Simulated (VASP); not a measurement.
# ZnS, relaxation of the cell: which settings are enough?

ZnS, P1 (no. 1), 4 atoms in the cell. PBE, relaxation of the cell; PAW potentials Zn, S (PBE set). VASP 6.6.1.

Wanted: cell lengths a, b, c within 0.2 %; volume within 0.4 %.

The series start from Relaxations run in a row: 2; Cutoff ENCUT (eV): 400; Force threshold EDIFFG (eV/Å): -0.01; Relaxation method: conjugate gradient, POTIM 0.5; Precision mode: Accurate. Each series keeps the choices made before it, and each single choice may use up half of a tolerance. Times cover all steps of a run.

## Relaxations run in a row

| Relaxations run in a row | Cell lengths a, b, c, largest deviation against the largest value | Volume (Å³/atom) | Time (s) |
|---|---|---|---|
| 1 | 0 % | 20.17 | 205 |
| 2 | 0 % | 20.17 | 286 |
| 3 (reference) | 0 % | 20.17 | 239 |

Chosen: 1, the loosest value from which every tighter one stays within half of the tolerance.

## Cutoff ENCUT (eV)

| Cutoff ENCUT (eV) | Cell lengths a, b, c, largest deviation against the largest value | Volume (Å³/atom) | Time (s) |
|---|---|---|---|
| 250 | 1.1 % | 19.6 | 150 |
| 300 | 0.069 % | 20.19 | 134 |
| 350 | 0.13 % | 20.17 | 160 |
| 400 | 0.13 % | 20.17 | 205 |
| 450 | 0.059 % | 20.21 | 304 |
| 500 | 0.026 % | 20.23 | 237 |
| 550 (reference) | 0 % | 20.22 | 281 |

Chosen: 450.

## Force threshold EDIFFG (eV/Å)

| Force threshold EDIFFG (eV/Å) | Cell lengths a, b, c, largest deviation against the largest value | Volume (Å³/atom) | Time (s) |
|---|---|---|---|
| -0.05 | 0.36 % | 20.24 | 100 |
| -0.02 | 0.023 % | 20.21 | 142 |
| -0.01 | 0.014 % | 20.21 | 304 |
| -0.005 | 0.01 % | 20.21 | 222 |
| -0.002 (reference) | 0 % | 20.22 | 262 |

Chosen: -0.02.

## Relaxation method

| Relaxation method | Cell lengths a, b, c, largest deviation against the largest value | Volume (Å³/atom) | Time (s) |
|---|---|---|---|
| conjugate gradient, POTIM 0.5 | 0 % | 20.21 | 142 |
| conjugate gradient, POTIM 0.2 | 0.009 % | 20.21 | 195 |
| conjugate gradient, POTIM 1.0 | 0.034 % | 20.19 | 149 |
| quasi-Newton, POTIM 0.5 | 0.052 % | 20.21 | 116 |
| quasi-Newton, POTIM 0.5, at least 5 electronic steps | 0.052 % | 20.21 | 128 |
| velocity quench, POTIM 0.1 | 0.077 % | 20.24 | 165 |

Chosen: conjugate gradient, POTIM 0.5; no other choice that stays within half of the tolerance saves 30 % of the time.

## Precision mode

| Precision mode | Cell lengths a, b, c, largest deviation against the largest value | Volume (Å³/atom) | Time (s) |
|---|---|---|---|
| Accurate | 0 % | 20.21 | 142 |
| Normal | 0.045 % | 20.2 | 83 |
| High | 0.011 % | 20.21 | 167 |

Chosen: Normal, the fastest of those that stay within half of the tolerance.

## All choices together

| Input | Cell lengths a, b, c, largest deviation against the largest value | Volume (Å³/atom) | Time (s) |
|---|---|---|---|
| EDIFF and PREC left to the program (naive) | no result | no result | 200 |
| chosen settings | 0.054 % | 20.2 | 83 |
| reference settings throughout | 0 % | 20.23 | 531 |

The tolerance is met.

Values of the reference run: Cell lengths a, b, c: 3.848, 3.848, 6.31 Å.

## The input

INCAR.step1:
```
SYSTEM = ZnS
PREC     = Normal         ! precision mode
ENCUT    = 450            ! plane-wave cutoff, eV
EDIFF    = 1E-7           ! SCF threshold, eV
ISMEAR   = 0              ! smearing method
SIGMA    = 0.05           ! smearing width, eV
LREAL    = .FALSE.        ! projectors in reciprocal space
LASPH    = .TRUE.         ! aspherical terms in the spheres
NELM     = 100            ! most SCF steps
ALGO     = Normal         ! electronic algorithm
LWAVE    = .FALSE.        ! write WAVECAR
LCHARG   = .FALSE.        ! write CHGCAR
IBRION   = 2              ! ionic algorithm
NSW      = 60             ! ionic steps
ISIF     = 3              ! what is computed and relaxed
EDIFFG   = -0.02          ! ionic threshold
POTIM    = 0.5            ! step
KPAR     = 4             
```

INCAR.step2, as INCAR.step1 but for:
```
- IBRION = 2
- NSW = 60
- ISIF = 3
- EDIFFG = -0.02
- POTIM = 0.5
+ NSW = 0
+ ISIF = 2
```

KPOINTS:
```
k-points
0
Gamma
  6 6 3
```

POSCAR.step1:
```
ZnS
1.0
    3.9018590000     -0.0112270000     -0.0048150000
   -1.9606520000      3.4073270000      0.0231530000
   -0.0078760000      0.0391860000      6.3840740000
Zn S
2 2
Direct
    0.6737820000      0.3358260000      0.4994910000
    0.3259020000      0.6700380000      0.0001350000
    0.6644980000      0.3333020000      0.8846810000
    0.3358180000      0.6608340000      0.3856930000
```

POSCAR.step2:
```
ZnS
1.0
    3.8448546410     -0.0032435818      0.0002571117
   -1.9252209194      3.3315020616     -0.0001972747
    0.0003055583      0.0003162986      6.3095157216
Zn S
2 2
Direct
    0.6705836692      0.3319458666      0.5052708113
    0.3293922758      0.6678512373      0.0052046244
    0.6632260763      0.3346126654      0.8797978048
    0.3367979786      0.6655902307      0.3797267595
```

Commands (each step's output is kept before the next begins):
```
cat potpaw_PBE.64/Zn/POTCAR potpaw_PBE.64/S/POTCAR > POTCAR
cp INCAR.step1 INCAR
cp POSCAR.step1 POSCAR
mpirun -np 4 vasp_std > vasp.out
cp CONTCAR POSCAR
cp INCAR.step2 INCAR
cp POSCAR.step2 POSCAR
mpirun -np 4 vasp_std > vasp.out
```

Limits: the start was distorted on purpose (volume up by 6 %, random strain, atoms moved at random), so the space group given is the start's and not the crystal's.

The chosen input took VASP 6.6.1 83 s on 4 cores (Intel Xeon Platinum 8259CL @ 2.50GHz (Skylake/Cascade Lake)), a shared host.

## An input that fails: cell relaxed at a low cutoff

It runs to its end, but against the unchanged starting input it is off by 1.3 % in the cell lengths a, b, c, 4.7 % in the volume.

Changes against the starting input:
```
(all steps)
- PREC = Accurate
- ENCUT = 400
+ PREC = Low
+ ENCUT = 250
(POSCAR.step3)
-    3.8435624124     -0.0013207474     -0.0004565240
-   -1.9229104039      3.3300713950      0.0004702445
-   -0.0008617746      0.0008968883      6.3036680435
+    3.7786239480     -0.0054382312     -0.0010717745
+   -1.8940224477      3.2740621339      0.0040033377
+   -0.0018373506      0.0068299055      6.2194439893
-    0.6668496723      0.3332958483      0.5051513693
-    0.3331971854      0.6668812237      0.0053362034
-    0.6662281108      0.3332447944      0.8796721792
-    0.3337250316      0.6665781336      0.3798402481
+    0.6709590081      0.3316890807      0.5058094465
+    0.3289412483      0.6679380064      0.0058162896
+    0.6624132189      0.3347671979      0.8791820807
+    0.3376865247      0.6656057150      0.3791921833
```
